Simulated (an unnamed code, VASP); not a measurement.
# Cross-check of SO3 (P2_1/c) between VASP and the unnamed code, part 2 of 2

One calculation is typed for both programs; each brings its own data sets. How far apart do they land? The cell is taken from a series of runs on this material, whose earlier steps may have relaxed, scaled, displaced or heated it; both programs get it as it stands.

VASP 6.6.1 and the unnamed code.

So far: The structure; the unnamed code: relaxation of cell and atoms, PBEsol.

## Step 3: VASP: relaxation of cell and atoms, PBEsol

Level of this step: PBEsol; plane waves and PAW (S, O) (VASP).

The same cell, functional, mesh and smearing now go to VASP, with its own data sets.

Lines of VASP's logs that name or quote its potential files are left out.

The input, INCAR:

```
SYSTEM = SO3
PREC = Accurate
ENCUT = 600
EDIFF = 1E-07
NELM = 120
ISMEAR = -1
SIGMA = 0.01
LREAL = .FALSE.
ALGO = Normal
GGA = PS
NBANDS = 64
LORBIT = 11
LWAVE = .FALSE.
LCHARG = .FALSE.
ISIF = 3
IBRION = 2
NSW = 80
EDIFFG = -0.005
LASPH = .TRUE.
GGA_COMPAT = .FALSE.
NELMIN = 4
EFERMI = MIDGAP
KPAR = 4
```

The input, POSCAR:

```
SO3
1.0
    6.1389340000      0.0000000000      0.0000000000
    0.0000000000      4.0611390000      0.0000000000
   -3.0569270000      0.0000000000      8.5555780000
S O
4 12
Direct
    0.8220520423      0.5251247249      0.2060327192
    0.1779478763      0.4748752751      0.7939672808
    0.8220520423      0.9748752751      0.7060327192
    0.1779478763      0.0251247249      0.2939672808
    0.2808564084      0.3083002084      0.9355543834
    0.7062679968      0.1410442982      0.7930461273
    0.2937319217      0.6410442982      0.7069538727
    0.2808564084      0.1916997916      0.4355543834
    0.9961133260      0.7254889577      0.8315176368
    0.7191435102      0.8083002084      0.5644456166
    0.7062679968      0.3589557018      0.2930461273
    0.0038865926      0.2745110423      0.1684823632
    0.2937319217      0.8589557018      0.2069538727
    0.9961133260      0.7745110423      0.3315176368
    0.7191435102      0.6916997916      0.0644456166
    0.0038865926      0.2254889577      0.6684823632
```

The input, KPOINTS:

```
Automatic mesh
0
Gamma
5 7 3
0 0 0
```

The projector-augmented-wave data sets are S and O (PBE family, release 64).

The run is started by

```bash
$ mpirun -np 4 vasp_std
```

Numbers of over 12 decimals in the logs are rounded to 6 here.

Output:

```text
[banner, memory and clock lines left out]
running    4 mpi-ranks, on    1 nodes
 distrk:  each k-point on    1 cores,    4 groups
 distr:  one band on    1 cores,    1 groups

 POSCAR found type information on POSCAR S O
 POSCAR found :  2 types and      16 ions
|                                                                             |
|               ----> ADVICE to this user running VASP <----                  |
|                                                                             |
|     You enforced a specific xc type in the INCAR file but a different       |
|     [... a line on the potential file left out ...]
|     I HOPE YOU KNOW WHAT YOU ARE DOING!                                     |
|                                                                             |

 LDA part: xc-table for (Slater+PW92), standard interpolation
 POSCAR, INCAR and KPOINTS ok, starting setup
 FFT: planning ... GRIDC
 FFT: planning ... GRID_SOFT
 FFT: planning ... GRID
 WAVECAR not read
 entering main loop
       N       E                     dE             d eps       ncg     rms          rms(c)
DAV:   1     0.727123052163E+03    0.72712E+03   -0.56067E+04  4104   0.157E+03
DAV:   2    -0.629940748535E+02   -0.79012E+03   -0.76625E+03  5104   0.350E+02
DAV:   3    -0.112699208391E+03   -0.49705E+02   -0.49244E+02  5072   0.928E+01
DAV:   4    -0.113439174221E+03   -0.73997E+00   -0.73575E+00  4984   0.122E+01
DAV:   5    -0.113453845101E+03   -0.14671E-01   -0.14655E-01  4824   0.167E+00    0.841E+01
DAV:   6    -0.980666612005E+02    0.15387E+02   -0.47138E+01  4792   0.326E+01    0.488E+01
DAV:   7    -0.980957722432E+02   -0.29111E-01   -0.52318E+00  4776   0.102E+01    0.921E+00
DAV:   8    -0.980622217749E+02    0.33550E-01   -0.20538E-01  4896   0.230E+00    0.171E+00
DAV:   9    -0.980598374574E+02    0.23843E-02   -0.41101E-02  5080   0.143E+00    0.619E-01
DAV:  10    -0.980591666563E+02    0.67080E-03   -0.87409E-03  4760   0.508E-01    0.520E-01
DAV:  11    -0.980589248051E+02    0.24185E-03   -0.14342E-03  4952   0.185E-01    0.331E-01
DAV:  12    -0.980590301257E+02   -0.10532E-03   -0.11632E-03  4712   0.181E-01    0.843E-02
DAV:  13    -0.980590441978E+02   -0.14072E-04   -0.10602E-04  4952   0.486E-02    0.404E-02
DAV:  14    -0.980590445693E+02   -0.37148E-06   -0.74446E-06  4856   0.141E-02    0.107E-02
DAV:  15    -0.980590459563E+02   -0.13871E-05   -0.98249E-06  4984   0.193E-02    0.760E-03
DAV:  16    -0.980590459531E+02    0.31905E-08   -0.11062E-06  4880   0.551E-03    0.482E-03
DAV:  17    -0.980590458817E+02    0.71439E-07   -0.20589E-07  2760   0.244E-03
   1 F= -.98059046E+02 E0= -.98059046E+02  d E =-.980590E+02
[... from here on, the cycles between the ionic steps are left out ...]
   2 F= -.97340101E+02 E0= -.97340101E+02  d E =0.718945E+00
  59 F= -.98140597E+02 E0= -.98140597E+02  d E =-.178723E-03
  60 F= -.98140614E+02 E0= -.98140614E+02  d E =-.171815E-04
  61 F= -.98140646E+02 E0= -.98140646E+02  d E =-.493624E-04
  62 F= -.98140624E+02 E0= -.98140624E+02  d E =-.270374E-04
  63 F= -.98140652E+02 E0= -.98140652E+02  d E =-.546988E-04
  64 F= -.98140671E+02 E0= -.98140671E+02  d E =-.188264E-04
  65 F= -.98140717E+02 E0= -.98140717E+02  d E =-.649545E-04
  66 F= -.98140763E+02 E0= -.98140763E+02  d E =-.111374E-03
  67 F= -.98140766E+02 E0= -.98140766E+02  d E =-.114060E-03
  68 F= -.98140774E+02 E0= -.98140774E+02  d E =-.770098E-05
  69 F= -.98140777E+02 E0= -.98140777E+02  d E =-.114034E-04
 curvature:  -0.35 expect dE=-0.225E-04 dE for cont linesearch -0.597E-08
 trial: gam= 1.06089 g(F)=  0.579E-04 g(S)=  0.703E-05 ort =-0.140E-05 (trialstep = 0.122E+00)
 search vector abs. value=  0.189E-03
 bond charge predicted
       N       E                     dE             d eps       ncg     rms          rms(c)
DAV:   1    -0.981407823334E+02   -0.50583E-05   -0.49918E-04  4096   0.103E-01    0.178E-02
DAV:   2    -0.981407829807E+02   -0.64728E-06   -0.14068E-05  4880   0.171E-02    0.735E-03
DAV:   3    -0.981407827838E+02    0.19696E-06   -0.70387E-07  4888   0.397E-03    0.384E-03
DAV:   4    -0.981407826947E+02    0.89105E-07   -0.11177E-07  2824   0.197E-03
  70 F= -.98140783E+02 E0= -.98140783E+02  d E =-.540636E-05
 trial-energy change:   -0.000005  1 .order   -0.000006   -0.000008   -0.000003
 step:   0.2111(harm=  0.2111)  dis= 0.00017  next Energy=   -98.140784 (dE=-0.669E-05)
 reached required accuracy - stopping structural energy minimisation
```

Hardware: 4 MPI ranks of Intel Xeon Platinum 8259CL at 2.50GHz (Skylake/Cascade Lake), shared host.

Parts of OUTCAR (step 3):

```text
ion  position               nearest neighbor table
   1  0.822  0.525  0.206-  11 1.40  15 1.40  14 1.63  12 1.63
   2  0.178  0.475  0.794-   7 1.40   5 1.40  16 1.63   9 1.63
   3  0.822  0.975  0.706-   6 1.40  10 1.40   9 1.63  16 1.63
   4  0.178  0.025  0.294-  13 1.40   8 1.40  12 1.63  14 1.63
   5  0.281  0.308  0.936-   2 1.40
   6  0.706  0.141  0.793-   3 1.40
   7  0.294  0.641  0.707-   2 1.40
   8  0.281  0.192  0.436-   4 1.40
   9  0.996  0.725  0.832-   3 1.63   2 1.63
  10  0.719  0.808  0.564-   3 1.40
  11  0.706  0.359  0.293-   1 1.40
  12  0.004  0.275  0.168-   4 1.63   1 1.63
  13  0.294  0.859  0.207-   4 1.40
  14  0.996  0.775  0.332-   1 1.63   4 1.63
  15  0.719  0.692  0.064-   1 1.40
  16  0.004  0.225  0.668-   2 1.63   3 1.63

  LATTYP: Found a simple monoclinic cell.
 ALAT       =     6.1389340000
 B/A-ratio  =     0.6615381433
 C/A-ratio  =     1.4799478679
 COS(beta)  =    -0.3364694871

 Subroutine GETGRP returns: Found  4 space group operations
 (whereof  2 operations were pure point group operations)

The static configuration has the point symmetry S_2 .
 The point group associated with its full space group is C_2h.

 Found     32 irreducible k-points:

   k-points           NKPTS =     32   k-points in BZ     NKDIM =     32   number of bands    NBANDS=     64

   dimension x,y,z NGX =    50 NGY =   32 NGZ =   80
   dimension x,y,z NGXF=   100 NGYF=   64 NGZF=  160

   ENCUT  =  600.0 eV  44.10 Ry    6.64 a.u.  12.26  8.11 18.15*2*pi/ulx,y,z

   NELECT =      96.0000    total number of electrons

 k-points in reciprocal lattice and weights: Automatic mesh
   0.00000000  0.00000000  0.00000000       0.010
   0.20000000  0.00000000 -0.00000000       0.019
   0.40000000  0.00000000  0.00000000       0.019
   0.00000000  0.14285714  0.00000000       0.019
   0.20000000  0.14285714 -0.00000000       0.038
   0.40000000  0.14285714  0.00000000       0.038
   0.00000000  0.28571429  0.00000000       0.019
   0.20000000  0.28571429 -0.00000000       0.038
   0.40000000  0.28571429  0.00000000       0.038
[...]
-0.40000000  0.42857143  0.33333333       0.038
  -0.20000000  0.42857143  0.33333333       0.038

 average (electrostatic) potential at core
       1 -95.6579       2 -95.6579       3 -95.6579       4 -95.6579       5 -75.0412
       6 -75.0443       7 -75.0443       8 -75.0412       9 -76.7167      10 -75.0412
      11 -75.0443      12 -76.7167      13 -75.0443      14 -76.7167      15 -75.0412
      16 -76.7167

 E-fermi :   0.9767

 k-point     1 :       0.0000    0.0000    0.0000
  band No.  band energies     occupation
    ...
     44      -2.1982      2.00000
     45      -2.0000      2.00000
     46      -1.8910      2.00000
     47      -1.8096      2.00000
     48      -1.7525      2.00000
     49       3.6664      0.00000
     50       4.2970      0.00000
     51       5.3111      0.00000
     52       5.4528      0.00000
     53       6.0268      0.00000
    ...

 k-point     2 :       0.2000    0.0000   -0.0000
  band No.  band energies     occupation
    ...
     44      -2.2071      2.00000
     45      -2.0145      2.00000
     46      -1.9139      2.00000
     47      -1.8061      2.00000
     48      -1.7400      2.00000
     49       3.8474      0.00000
     50       4.3100      0.00000
     51       5.2843      0.00000
     52       5.4653      0.00000
     53       5.9764      0.00000
    ...

 k-point     3 :       0.4000    0.0000    0.0000
  band No.  band energies     occupation
    ...
     44      -2.2378      2.00000
     45      -2.0375      2.00000
     46      -1.9493      2.00000
     47      -1.8049      2.00000
     48      -1.7129      2.00000
     49       4.1768      0.00000
     50       4.3340      0.00000
     51       5.2408      0.00000
     52       5.4731      0.00000
     53       5.9165      0.00000
    ...

  Total       -0.0126034      0.0141591      0.0021352      0.0000000      0.0000000     -0.0173006
  in kB       -0.0857959      0.0963865      0.0145349      0.0000000      0.0000000     -0.1177714
  external PRESSURE =       0.0083751 kB  Pullay stress =       0.0000000 kB

  energy-cutoff  :      600.00
  volume of cell :      235.36
      direct lattice vectors                 reciprocal lattice vectors
     6.358527861  0.000000000 -0.044895522     0.157666054  0.000000000  0.056219390
     0.000000000  4.098282221  0.000000000     0.000000000  0.244004670  0.000000000
    -3.228608098  0.000000000  9.054561022     0.000781761  0.000000000  0.110720332

 POSITION                                       TOTAL-FORCE (eV/Angst)
 -----------------------------------------------------------------------------------
      4.59007      2.15329      1.83907         0.000599      0.002937     -0.003840
     -1.46015      1.94500      7.17059        -0.000599     -0.002937      0.003840
      2.97576      3.99414      6.36635         0.000599     -0.002937     -0.003840
      0.15416      0.10414      2.64331        -0.000599      0.002937      0.003840
     -1.26188      1.27504      8.39941        -0.002943     -0.000158     -0.003589
      1.98755      0.56423      7.12419        -0.000756      0.002319      0.002038
     -0.47193      2.61338      6.41276         0.000756      0.002319     -0.002038
      0.35242      0.77411      3.87213        -0.002943      0.000158     -0.003589
      3.66065      2.97152      7.44918        -0.001913     -0.000534     -0.002561
      2.77750      3.32418      5.13754         0.002943     -0.000158      0.003589
      3.60185      1.48491      2.59691        -0.000756     -0.002319      0.002038
     -0.53073      1.12676      1.56049         0.001913      0.000534      0.002561
      1.14237      3.53405      1.88547         0.000756     -0.002319     -0.002038
      5.27495      3.17590      2.92190        -0.001913      0.000534     -0.002561
      4.39180      2.82325      0.61026         0.002943      0.000158      0.003589
     -2.14503      0.92238      6.08777         0.001913     -0.000534      0.002561
 -----------------------------------------------------------------------------------
    total drift:                                0.004475      0.000000      0.000086

  FREE ENERGIE OF THE ION-ELECTRON SYSTEM (eV)
  ---------------------------------------------------
  free  energy   TOTEN  =       -98.1407826947 eV

  energy  without entropy=      -98.1407826947  energy(sigma->0) =      -98.14078269

 reached required accuracy - stopping structural energy minimisation

 total charge
# of ion       s       p       d       tot
------------------------------------------
    1        1.242   2.259   0.000   3.501
    2        1.242   2.259   0.000   3.501
    3        1.242   2.259   0.000   3.501
    4        1.242   2.259   0.000   3.501
    5        1.605   3.515   0.000   5.121
    6        1.605   3.515   0.000   5.121
    7        1.605   3.515   0.000   5.121
    8        1.605   3.515   0.000   5.121
    9        1.581   3.513   0.000   5.094
   10        1.605   3.515   0.000   5.121
   11        1.605   3.515   0.000   5.121
   12        1.581   3.513   0.000   5.094
   13        1.605   3.515   0.000   5.121
   14        1.581   3.513   0.000   5.094
   15        1.605   3.515   0.000   5.121
   16        1.581   3.513   0.000   5.094
--------------------------------------------------
tot         24.133  51.209   0.000  75.342

[... 3 further parts left out ...]
```

CONTCAR:

```
SO3
   1.00000000000000
     6.3585278614798728    0.0000000000000000   -0.0448955219320971
     0.0000000000000000    4.0982822208287315    0.0000000000000000
    -3.2286080982386625    0.0000000000000000    9.0545610217835062
  S               O
     4    12
Direct
     0.8270891421558468    0.5254116281490706    0.2072111565648776
     0.1729107764441569    0.4745883718509297    0.7927888434351225
     0.8270891421558468    0.9745883718509294    0.7072111565648775
     0.1729107764441569    0.0254116281490703    0.2927888434351225
     0.2732538160088646    0.3111145721271874    0.9289988543116744
     0.7138864406902449    0.1376758113910633    0.7903465405436811
     0.2861134778097569    0.6376758113910637    0.7096534594563189
     0.2732538160088646    0.1888854278728125    0.4289988543116746
     0.9959479906313631    0.7250650015503110    0.8276372339775798
     0.7267461025911325    0.8111145721271872    0.5710011456883256
     0.7138864406902449    0.3623241886089367    0.2903465405436812
     0.0040519279686338    0.2749349984496889    0.1723627660224203
     0.2861134778097569    0.8623241886089363    0.2096534594563189
     0.9959479906313631    0.7749349984496890    0.3276372339775794
     0.7267461025911325    0.6888854278728128    0.0710011456883257
     0.0040519279686338    0.2250650015503111    0.6723627660224202
```

After so large a change of volume the plane waves of the start cell no longer fit, so the final stress carries a basis-set error. The run keeps the 4 symmetry operations of its start, so it cannot find a distortion of lower symmetry.

## Step 4: Side by side

Known differences besides the potentials themselves: VASP's second relaxation, with the basis of the relaxed cell, did not converge, so the first is compared; the cutoff is 420 eV in the unnamed code and 600 eV in VASP; the unnamed code makes its cores anew for this functional, VASP keeps those of its PBE data sets; the unnamed code adds a Pulay correction to the stress that steers its cell, VASP none. Total energies have different zeros and are not compared.

The two programs side by side:

```csv
quantity,unnamed code,VASP,difference
volume (Å³),260.83,235.36,+10.82 %
"edge a after relaxation, in the typed setting (Å)",6.622,6.359,+4.14 %
"edge b after relaxation, in the typed setting (Å)",4.112,4.098,+0.33 %
"edge c after relaxation, in the typed setting (Å)",10.210,9.613,+6.21 %
```

## Step 5: Results

```
difference in volume (relaxation of cell and atoms, PBEsol) : 11 %
```

The difference in volume is 11 % (relaxation of cell and atoms, PBEsol), beyond the 1.2 % picked in this series as the mark of a large difference, as far as the stopping tolerances let one tell. The two walks of the relaxation of cell and atoms, PBEsol pair probably ended in different structures or states, so their differences don't measure the programs' agreement. What causes the difference of the relaxation of cell and atoms, PBEsol pair stays open here. VASP runs on this material, other cells and data sets included, that failed, so that no pair exists: relaxation of cell and atoms, PBEsol (timeout). How closely two codes agree says nothing of how well the functional describes the real material.

[Lines on the potential files, build, host, timing and source positions are cut from VASP's logs without a mark.]

[Logs are printed without paths, hosts, clocks, repeated set-up lines and the standing remarks that a program may print on its own settings, such as how far it seeks lower states.]

[Hosts, paths, dates, database ids (printed as entryN), source tags and the programs' standing remarks are cut or masked in the printed files.]

[VASP runs that did not converge can be left out without a line of their own.]
